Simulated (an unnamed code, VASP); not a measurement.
## Cross-check of SnSe between VASP and the unnamed code

Aim: how closely do two programs agree when they are given the same cell, functional and k mesh? The cell is a member of a volume series, scaled by 0.98 from a relaxed one, so a pressure remains.

Calculated with the unnamed code; plane waves, with VASP 6.6.1 beside it; single point at r2SCAN with rVV10.

**1. The starting structure**

Symmetry: Pnma, No. 62, orthorhombic system. The conventional cell has a = 11.459 Å, b = 4.094 Å, c = 4.555 Å, α = 90.00°, β = 90.00°, γ = 90.00°. Nearest to Sn lie 3 Se at 2.74 to 2.75 Å. Se has 3 Sn at 2.74 to 2.75 Å nearest. Farther neighbours and most contacts between anions are not listed.

**2. VASP: single point, r2SCAN with rVV10, volume scaled by 0.98**

With cell and atoms fixed, the geometry can't cause a difference; cores, projectors, grids and the points listed under the comparison can.

Lines of VASP's logs that name or quote its potential files are left out.

INCAR reads:

```
SYSTEM = SnSe
PREC = Accurate
ENCUT = 400
EDIFF = 1E-06
NELM = 100
ISMEAR = 0
SIGMA = 0.05
LREAL = .FALSE.
ALGO = Normal
METAGGA = R2SCAN
LUSE_VDW = .TRUE.
IVDW_NL = 2
BPARAM = 11.95
CPARAM = 0.0093
LASPH = .TRUE.
NBANDS = 49
LORBIT = 11
LWAVE = .FALSE.
LCHARG = .FALSE.
KPAR = 4
ISIF = 2
```

POSCAR reads:

```
SnSe
1.0
   11.4586047043      0.0000000000      0.0000000000
    0.0000000000      4.0944295767      0.0000000000
    0.0000000000      0.0000000000      4.5552893995
Sn Se
4 4
Direct
    0.6175420852      0.7500000000      0.3821711671
    0.8824579148      0.2500000000      0.8821711671
    0.3824579148      0.2500000000      0.6178288329
    0.1175420852      0.7500000000      0.1178288329
    0.1464903121      0.2500000000      0.5155170547
    0.6464903121      0.2500000000      0.9844829453
    0.3535096879      0.7500000000      0.0155170547
    0.8535096879      0.7500000000      0.4844829453
```

KPOINTS reads:

```
Automatic mesh
0
Gamma
3 7 6
0 0 0
```

The projector-augmented-wave data sets are Sn_d and Se (PBE family, release 64).

Command:

```
mpirun -np 4 vasp_std
```

Numbers of over 12 decimals in the logs are rounded to 6 here.

Output:

```text
[banner, memory and clock lines left out]
running    4 mpi-ranks, on    1 nodes
 distrk:  each k-point on    1 cores,    4 groups
 distr:  one band on    1 cores,    1 groups

 POSCAR found type information on POSCAR SnSe
 POSCAR found :  2 types and       8 ions
|                                                                             |
|               ----> ADVICE to this user running VASP <----                  |
|                                                                             |
|     You have switched on vdW-DFT.                                           |
|     This routine was written and supplied by Jiri Klimes. We recommend      |
|     that you carefully read and cite the following publications:            |
|       J. Klimes, D.R. Bowler, A. Michelides                                 |
|          J. Phys.: Cond Matt. 22 022201 (2010)                              |
|       J. Klimes, D.R. Bowler, A. Michelides                                 |
|          Phys. Rev. B. 83, 195131 (2011)                                    |
|     and references therein.                                                 |
|                                                                             |

|                                                                             |
|               ----> ADVICE to this user running VASP <----                  |
|                                                                             |
|     You enforced a specific xc type in the INCAR file but a different       |
|     [... a line on the potential file left out ...]
|     I HOPE YOU KNOW WHAT YOU ARE DOING!                                     |
|                                                                             |

 LDA part: xc-table for (None), standard interpolation
 POSCAR, INCAR and KPOINTS ok, starting setup
 FFT: planning ... GRIDC
 FFT: planning ... GRID_SOFT
 FFT: planning ... GRID
 WAVECAR not read
 entering main loop
       N       E                     dE             d eps       ncg     rms          rms(c)
Total rVV10 correction in eV:      1.9286578    88.0370346
Total rVV10 correction in eV:      1.9286578    88.0370346
Total rVV10 correction in eV:      1.9286578    88.0370346
Total rVV10 correction in eV:      1.9286578    88.0370346
DAV:   1     0.683495684532E+03    0.68350E+03   -0.32806E+04  3297   0.184E+03
DAV:   2    -0.326479289961E+02   -0.71614E+03   -0.69588E+03  3176   0.540E+02
DAV:   3    -0.162749434589E+03   -0.13010E+03   -0.12468E+03  3780   0.195E+02
DAV:   4    -0.170878941281E+03   -0.81295E+01   -0.79968E+01  3661   0.510E+01
DAV:   5    -0.171163497808E+03   -0.28456E+00   -0.28395E+00  3925   0.991E+00    0.791E+00
Total rVV10 correction in eV:      1.9534210    88.0370359
Total rVV10 correction in eV:      1.9534210    88.0370359
Total rVV10 correction in eV:      1.9534210    88.0370359
Total rVV10 correction in eV:      1.9534210    88.0370359
DAV:   6    -0.157712945115E+03    0.13451E+02   -0.42175E+00  4255   0.190E+01    0.535E+00
Total rVV10 correction in eV:      1.9857043    88.0370359
Total rVV10 correction in eV:      1.9857043    88.0370359
Total rVV10 correction in eV:      1.9857043    88.0370359
Total rVV10 correction in eV:      1.9857043    88.0370359
DAV:   7    -0.157760028811E+03   -0.47084E-01   -0.87837E-01  3976   0.399E+00    0.189E+00
Total rVV10 correction in eV:      1.9912760    88.0370359
Total rVV10 correction in eV:      1.9912760    88.0370359
Total rVV10 correction in eV:      1.9912760    88.0370359
Total rVV10 correction in eV:      1.9912760    88.0370359
DAV:   8    -0.157772805549E+03   -0.12777E-01   -0.42203E-02  3966   0.146E+00    0.601E-01
Total rVV10 correction in eV:      1.9938934    88.0370359
Total rVV10 correction in eV:      1.9938934    88.0370359
Total rVV10 correction in eV:      1.9938934    88.0370359
Total rVV10 correction in eV:      1.9938934    88.0370359
DAV:   9    -0.157776197528E+03   -0.33920E-02   -0.11240E-02  3637   0.433E-01    0.233E-01
Total rVV10 correction in eV:      1.9950857    88.0370359
Total rVV10 correction in eV:      1.9950857    88.0370359
Total rVV10 correction in eV:      1.9950857    88.0370359
Total rVV10 correction in eV:      1.9950857    88.0370359
DAV:  10    -0.157776460611E+03   -0.26308E-03   -0.12606E-03  4256   0.282E-01    0.982E-02
Total rVV10 correction in eV:      1.9960835    88.0370359
Total rVV10 correction in eV:      1.9960835    88.0370359
Total rVV10 correction in eV:      1.9960835    88.0370359
Total rVV10 correction in eV:      1.9960835    88.0370359
DAV:  11    -0.157776624130E+03   -0.16352E-03   -0.42741E-04  3898   0.110E-01    0.191E-02
Total rVV10 correction in eV:      1.9961472    88.0370359
Total rVV10 correction in eV:      1.9961472    88.0370359
Total rVV10 correction in eV:      1.9961472    88.0370359
Total rVV10 correction in eV:      1.9961472    88.0370359
DAV:  12    -0.157776628622E+03   -0.44919E-05   -0.44371E-05  4356   0.442E-02    0.131E-02
Total rVV10 correction in eV:      1.9963263    88.0370359
Total rVV10 correction in eV:      1.9963263    88.0370359
Total rVV10 correction in eV:      1.9963263    88.0370359
Total rVV10 correction in eV:      1.9963263    88.0370359
DAV:  13    -0.157776630335E+03   -0.17131E-05   -0.13570E-05  3531   0.205E-02    0.269E-03
Total rVV10 correction in eV:      1.9963132    88.0370359
Total rVV10 correction in eV:      1.9963132    88.0370359
Total rVV10 correction in eV:      1.9963132    88.0370359
Total rVV10 correction in eV:      1.9963132    88.0370359
DAV:  14    -0.157776629765E+03    0.56958E-06   -0.10281E-06  2105   0.726E-03
Total rVV10 correction in eV:      1.9963032    88.0370359
Total rVV10 correction in eV:      1.9963032    88.0370359
Total rVV10 correction in eV:      1.9963032    88.0370359
Total rVV10 correction in eV:      1.9963032    88.0370359
Total rVV10 correction in eV:      1.9963102    88.0370359
Total rVV10 correction in eV:      1.9963102    88.0370359
Total rVV10 correction in eV:      1.9963102    88.0370359
Total rVV10 correction in eV:      1.9963102    88.0370359
   1 F= -.15777663E+03 E0= -.15777663E+03  d E =-.391226E-14
```

From OUTCAR (step 2):

```text
ion  position               nearest neighbor table
   1  0.618  0.750  0.382-   8 2.74   6 2.75   6 2.75   3 3.55   3 3.55
   2  0.882  0.250  0.882-   6 2.74   8 2.75   8 2.75   4 3.55   4 3.55
   3  0.382  0.250  0.618-   5 2.74   7 2.75   7 2.75   1 3.55   1 3.55
   4  0.118  0.750  0.118-   7 2.74   5 2.75   5 2.75   2 3.55   2 3.55
   5  0.146  0.250  0.516-   3 2.74   4 2.75   4 2.75
   6  0.646  0.250  0.984-   2 2.74   1 2.75   1 2.75
   7  0.354  0.750  0.016-   4 2.74   3 2.75   3 2.75
   8  0.854  0.750  0.484-   1 2.74   2 2.75   2 2.75

  LATTYP: Found a simple orthorhombic cell.
 ALAT       =     4.0944295767
 B/A-ratio  =     1.1125577603
 C/A-ratio  =     2.7985839028

 Subroutine GETGRP returns: Found  8 space group operations
 (whereof  2 operations were pure point group operations)

The static configuration has the point symmetry S_2 .
 The point group associated with its full space group is D_2h.

 Found     32 irreducible k-points:

   k-points           NKPTS =     32   k-points in BZ     NKDIM =     32   number of bands    NBANDS=     49

   dimension x,y,z NGX =    80 NGY =   28 NGZ =   30
   dimension x,y,z NGXF=   160 NGYF=   56 NGZF=   60

   ENCUT  =  400.0 eV  29.40 Ry    5.42 a.u.  18.69  6.68  7.43*2*pi/ulx,y,z

   NELECT =      80.0000    total number of electrons

 k-points in reciprocal lattice and weights: Automatic mesh
   0.00000000  0.00000000  0.00000000       0.008
   0.33333333  0.00000000  0.00000000       0.016
   0.00000000  0.14285714  0.00000000       0.016
   0.33333333  0.14285714  0.00000000       0.032
   0.00000000  0.28571429  0.00000000       0.016
   0.33333333  0.28571429  0.00000000       0.032
   0.00000000  0.42857143  0.00000000       0.016
   0.33333333  0.42857143  0.00000000       0.032
   0.00000000  0.00000000  0.16666667       0.016
[...]
0.00000000  0.42857143  0.50000000       0.016
   0.33333333  0.42857143  0.50000000       0.032

 average (electrostatic) potential at core
       1-107.0928       2-107.0928       3-107.0928       4-107.0928       5 -57.1267
       6 -57.1267       7 -57.1267       8 -57.1267

 E-fermi :   5.5320

 k-point     1 :       0.0000    0.0000    0.0000
  band No.  band energies     occupation
    ...
     36       3.2100      2.00000
     37       3.5828      2.00000
     38       4.2421      2.00000
     39       4.4309      2.00000
     40       4.8891      2.00000
     41       6.2673      0.00000
     42       8.2717      0.00000
     43       8.3134      0.00000
     44       8.4067      0.00000
     45       8.6356      0.00000
    ...

 k-point     2 :       0.3333    0.0000    0.0000
  band No.  band energies     occupation
    ...
     36       3.1605      2.00000
     37       3.3860      2.00000
     38       3.4588      2.00000
     39       4.5865      2.00000
     40       4.8150      2.00000
     41       7.3886      0.00000
     42       8.0261      0.00000
     43       8.1205      0.00000
     44       8.4122      0.00000
     45       9.0321      0.00000
    ...

 k-point     3 :       0.0000    0.1429    0.0000
  band No.  band energies     occupation
    ...
     36       3.2739      2.00000
     37       3.4535      2.00000
     38       4.4545      2.00000
     39       4.5774      2.00000
     40       4.7964      2.00000
     41       6.4322      0.00000
     42       7.6245      0.00000
     43       8.3526      0.00000
     44       8.5910      0.00000
     45       8.7176      0.00000
    ...

  Total        1.5343656      1.5487808      1.4192411      0.0000000      0.0000000      0.0000000
  in kB       11.5026610     11.6107273     10.6396084      0.0000000      0.0000000      0.0000000
  external PRESSURE =      11.2509989 kB  Pullay stress =       0.0000000 kB

  energy-cutoff  :      400.00
  volume of cell :      213.72
      direct lattice vectors                 reciprocal lattice vectors
    11.458604704  0.000000000  0.000000000     0.087270660  0.000000000  0.000000000
     0.000000000  4.094429577  0.000000000     0.000000000  0.244234265  0.000000000
     0.000000000  0.000000000  4.555289400     0.000000000  0.000000000  0.219525021

 POSITION                                       TOTAL-FORCE (eV/Angst)
 -----------------------------------------------------------------------------------
      7.07617      3.07082      1.74090        -0.099706     -0.000000      0.087994
     10.11174      1.02361      4.01854         0.099706     -0.000000      0.087994
      4.38243      1.02361      2.81439         0.099706     -0.000000     -0.087994
      1.34687      3.07082      0.53674        -0.099706      0.000000     -0.087994
      1.67857      1.02361      2.34833        -0.062209     -0.000000      0.071953
      7.40788      1.02361      4.48460        -0.062209     -0.000000     -0.071953
      4.05073      3.07082      0.07068         0.062209      0.000000      0.071953
      9.78003      3.07082      2.20696         0.062209      0.000000     -0.071953
 -----------------------------------------------------------------------------------
    total drift:                               -0.000000     -0.000000      0.000000

  FREE ENERGIE OF THE ION-ELECTRON SYSTEM (eV)
  ---------------------------------------------------
  free  energy   TOTEN  =      -157.7766297653 eV

  energy  without entropy=     -157.7766297653  energy(sigma->0) =     -157.77662977

 total charge
# of ion       s       p       d       tot
------------------------------------------
    1        1.312   0.799   9.995  12.106
    2        1.312   0.799   9.995  12.106
    3        1.312   0.799   9.995  12.106
    4        1.312   0.799   9.995  12.106
    5        1.466   2.386   0.026   3.879
    6        1.466   2.386   0.026   3.879
    7        1.466   2.386   0.026   3.879
    8        1.466   2.386   0.026   3.879
--------------------------------------------------
tot         11.112  12.742  40.087  63.941

[... 3 further parts left out ...]
```

The gap is read on the k-mesh alone, so it is an upper bound where the band edges lie off the mesh. The scan keeps the cell's shape and the fractional positions fixed.

**3. The unnamed code: single point, r2SCAN with rVV10, volume scaled by 0.98**

The unnamed code runs on its default PAW (the set named soft_2) files.

The same cell, functional, mesh and smearing now go to the unnamed code, which takes its cutoff from its data sets.

input.yaml reads:

```yaml
crystal:
  lattice:
    - [11.4586047043, 0.0, 0.0]
    - [0.0, 4.0944295767, 0.0]
    - [0.0, 0.0, 4.5552893995]
  atoms:
    - { symbol: Sn, position: [0.6175420852, 0.75, 0.3821711671] }
    - { symbol: Sn, position: [0.8824579148, 0.25, 0.8821711671] }
    - { symbol: Sn, position: [0.3824579148, 0.25, 0.6178288329] }
    - { symbol: Sn, position: [0.1175420852, 0.75, 0.1178288329] }
    - { symbol: Se, position: [0.1464903121, 0.25, 0.5155170547] }
    - { symbol: Se, position: [0.6464903121, 0.25, 0.9844829453] }
    - { symbol: Se, position: [0.3535096879, 0.75, 0.0155170547] }
    - { symbol: Se, position: [0.8535096879, 0.75, 0.4844829453] }
hamiltonian:
  xc: r2scan
  pseudopotentials: { kind: paw }
  dispersion: rvv10
kpoints:
  mp_grid: { grid: [3, 7, 6] }
scf:
  occupations: { method: gaussian, width: 0.05 }
  n_extra_bands: 6
output:
  forces: true
  stress: true
  eigenvalues: true
```

Command:

```
dft run input.yaml --threads 4 --pin off --max-ram 9216MiB --backend cpu --events-out ev --progress --plain --runs-dir out
```

Output:

```text
scf.n_extra_bands = 6 over 60 filled bands (N_el = 120.0): the run solves 66 bands
Engine: dft, aarch64-unknown-linux-gnu
Pseudopotentials: kind: paw
Pseudopotential: Sn, paw, valence charge 14, recommended cutoff 500 eV (meta_gga), Sn.paw
Pseudopotential: Se, paw, valence charge 16, recommended cutoff 500 eV (meta_gga), Se.paw
Functional definition: r2SCAN+rVV10
  parameter k0 = 0.174
  parameter k1 = 0.065
  parameter a1 = 4.9479
  exchange = r2scan_x(k0 = k0, k1 = k1, a1 = a1)
  correlation = r2scan_c + rvv10(11.95, 0.0093)
Crystal: 8 atoms, lattice volume = 213.718 Å³
Basis set: ecut = 500 eV, 5419 PW (Γ), exchange–correlation on 384×144×160 points (64 copies of the dense FFT grid, shifted against one another)
Bands: 66, of which v1, the nominal top of the filled ones, is band 60 counted from 1 (59 counted from 0)
Symmetry: 8 space group operations
Space group: Pnma (ITA 62), of the structure as read, at distance tolerance 6.0e-5 Å
k-points: 32 of 126
Non-local potential: Sn, projectors of the file, l = 0: 2, l = 1: 2, l = 2: 2, l = 3: 2
Non-local potential: Se, projectors of the file, l = 0: 2, l = 1: 2, l = 2: 3, l = 3: 1
PAW form: soft (Blöchl's): semilocal exchange-correlation on the pseudo side does not see the compensation charge
rVV10 density: all electrons in the spheres
PAW frozen core: Sn, regenerated for the run's functional (the file was generated under x = pbe(κ = 0.804, μ = 0.219515), c = pbe(β = 0.066725))
PAW frozen core: Se, regenerated for the run's functional (the file was generated under x = pbe(κ = 0.804, μ = 0.219515), c = pbe(β = 0.066725))
PAW one-centre angular grid: Sn, 590 points (default); XC on 249 of its mesh's 2787 points in the sphere
PAW one-centre angular grid: Se, 590 points (default); XC on 160 Gauss nodes
Initial density: superposition of atomic densities (neutral atoms: chi_scale 0, normalization atom), corrected by the library's trained network
Initial wavefunctions: pseudopotential atomic-orbital guess
Functional: x = r2scan, c = r2scan + rvv10(b = 11.95, C = 0.0093); τ floored in thin density (d = 2e-4 eV/Å³)
SCF iter   1: F=—  HF=-46057.764845 eV  |F-HF|=—  |Δ(HF+E_count)|=         —  Δρ=4.84e-3  dr2=4.94e-2  dr2_τ=1.48e-2  ethr=1.77e-3  ⟨swp⟩=6.2  Hψ=8055  notcnv=0
preconditioner: auto → Resta (q_TF=auto, 2.478 Å⁻¹)  ε∞=2.9  [insulator: Δε(μ)=0.934 eV  Ē_g=16.453 eV  σ=0.050 eV  W_gap=1.00  n_scr=56 (ndim 8)  ℏωp=22.7 eV  f_vac=0.001  D(μ)=0.00/eV (n_scr^D=0)  ε∞_Penn≈2.9]
SCF iter   2: F=—  HF=-46057.815546 eV  |F-HF|=—  |Δ(HF+E_count)|=   5.07e-2  Δρ=2.46e-3  dr2=1.26e-2  dr2_τ=3.09e-4  ethr=4.12e-5  ⟨swp⟩=3.0  Hψ=4624  notcnv=0  defer=53
SCF iter   3: F=—  HF=-46057.817888 eV  |F-HF|=—  |Δ(HF+E_count)|=   2.34e-3  Δρ=7.79e-4  dr2=9.04e-4  dr2_τ=2.44e-5  ethr=1.05e-5  ⟨swp⟩=2.0  Hψ=2571  notcnv=0  defer=53
SCF iter   4: F=—  HF=-46057.818224 eV  |F-HF|=—  |Δ(HF+E_count)|=   3.36e-4  Δρ=1.86e-4  dr2=6.03e-5  dr2_τ=1.67e-6  ethr=7.53e-7  ⟨swp⟩=2.0  Hψ=3083  notcnv=0  defer=53
SCF iter   5: F=—  HF=-46057.818255 eV  |F-HF|=—  |Δ(HF+E_count)|=   3.16e-5  Δρ=4.78e-5  dr2=6.95e-6  dr2_τ=2.42e-7  ethr=5.02e-8  ⟨swp⟩=2.1  Hψ=2739  notcnv=0  defer=53
SCF iter   6: F=—  HF=-46057.818256 eV  |F-HF|=—  |Δ(HF+E_count)|=   5.55e-7  Δρ=1.46e-5  dr2=5.00e-7  dr2_τ=2.83e-8  ethr=5.79e-9  ⟨swp⟩=2.2  Hψ=3888  notcnv=0  defer=53
SCF iter   7: F=-46057.818256 eV  HF=-46057.818256 eV  |F-HF|=3.81e-8  |Δ(HF+E_count)|=   3.89e-7  Δρ=4.76e-6  dr2=4.14e-8  dr2_τ=1.05e-9  ethr=8.33e-11  ⟨swp⟩=9.9  Hψ=10827  notcnv=0
SCF 1 converged in 7 iterations: F = -46057.818256 eV  dr2 = 4.14e-8
  greatest PAW one-centre occupation: 1.000 electrons in one spin orbital (limit 2), on the Se atom at site 6 (counted from 0), in its partial waves of l = 2
SCF converged after 7 iterations
Free energy (F): -46057.818256 eV
Harris-Foulkes:  -46057.818256 eV  (|F-HF|=3.81e-8)
Internal energy: -46057.818256 eV  (E = F + TS)
E sigma→0 (E₀):  -46057.818256 eV
Fermi energy:    9.310930 eV
--- Per-component energies (eV) ---
  E_band       = -1972.539550
  E_kinetic    = 1217.931539
  E_local      = -13353.374287  (includes V_loc(G=0)·N_el)
  E_nonlocal   = -2514.212369
  E_hartree    = 7041.009321
  E_xc         = -1883.338765
  E_vxc        = -841.645467  (∫ρ·V_xc dr)
  E_paw        = -24325.912179  (= ΣΔE_a)
  E_vpaw       = -609.937108  (= ΣTr[D̂ρ^β])
  E_aug_tail   = -0.000835  (compensation charges beyond the density's cutoff)
  E_vtau       = 46.677956  (kinetic-family band-sum trace: ∫τ·v_τ [+ j·A + Jᵃ·Aᵃ] dr)
  E_ewald      = -12235.802879
  E_core_change = -4.117802  (= ΣΔE_core)
  E_smearing   = -0.000000  (= −TS)
  E_closure    = -0.000000  (closes the sum)
  Σ components = -46057.818256   (vs F -46057.818256, Δ=0.00e0)
--- Forces (eV/Å), atoms counted from 1 ---
  atom   1  Sn    -0.08059391     0.00000000     0.07007503
  atom   2  Sn     0.08059391     0.00000000     0.07007503
  atom   3  Sn     0.08059391     0.00000000    -0.07007503
  atom   4  Sn    -0.08059391     0.00000000    -0.07007503
  atom   5  Se    -0.05167590     0.00000000     0.05556701
  atom   6  Se    -0.05167590     0.00000000    -0.05556701
  atom   7  Se     0.05167590     0.00000000     0.05556701
  atom   8  Se     0.05167590     0.00000000    -0.05556701
  max |Σ_I F_I| component: 2.78e-17 eV/Å
--- Stress (GPa, compression-positive) ---
        1.009572       0.000000       0.000000
        0.000000       1.034043       0.000000
        0.000000       0.000000       0.924602
  P = ⅓ Tr σ = 0.9894 GPa (9.894 kbar)
--- Band table (eV; the first three rows and the last of 32) ---
  k-point 0: bands = [... 56 lower, 7.1438, 7.7913, 7.9817, 8.4405, 9.8284, 11.8419, 11.8765, 11.9759, ... 2 higher]
  k-point 1: bands = [... 56 lower, 7.1688, 7.6594, 8.2678, 8.4236, 9.9575, 11.0170, 11.8595, 11.8966, ... 2 higher]
  k-point 2: bands = [... 56 lower, 7.4695, 8.3156, 8.3296, 8.8321, 10.1223, 10.5995, 10.6898, 11.0537, ... 2 higher]
  k-point 31: bands = [... 56 lower, 6.9115, 6.9115, 7.4424, 7.4424, 11.3911, 11.3911, 11.9734, 11.9734, ... 2 higher]
```

The job ended after 23 s (4 threads of Arm Neoverse V1, shared host; peak memory 1.5 GiB).

The column dr2 measures how far the density is from self-consistency, as an energy; F and HF (Harris–Foulkes) agree once it is small.

The run ends at a pressure of 0.99 GPa, with forces up to 0.11 eV/Å.

[end of part 1 of 2]

[Lines on the potential files, build, host, timing and source positions are cut from VASP's logs without a mark.]

[Logs are printed without paths, hosts, clocks, repeated set-up lines and the standing remarks that a program may print on its own settings, such as how far it seeks lower states.]

[Hosts, paths, dates, database ids (printed as entryN), source tags and the programs' standing remarks are cut or masked in the printed files.]
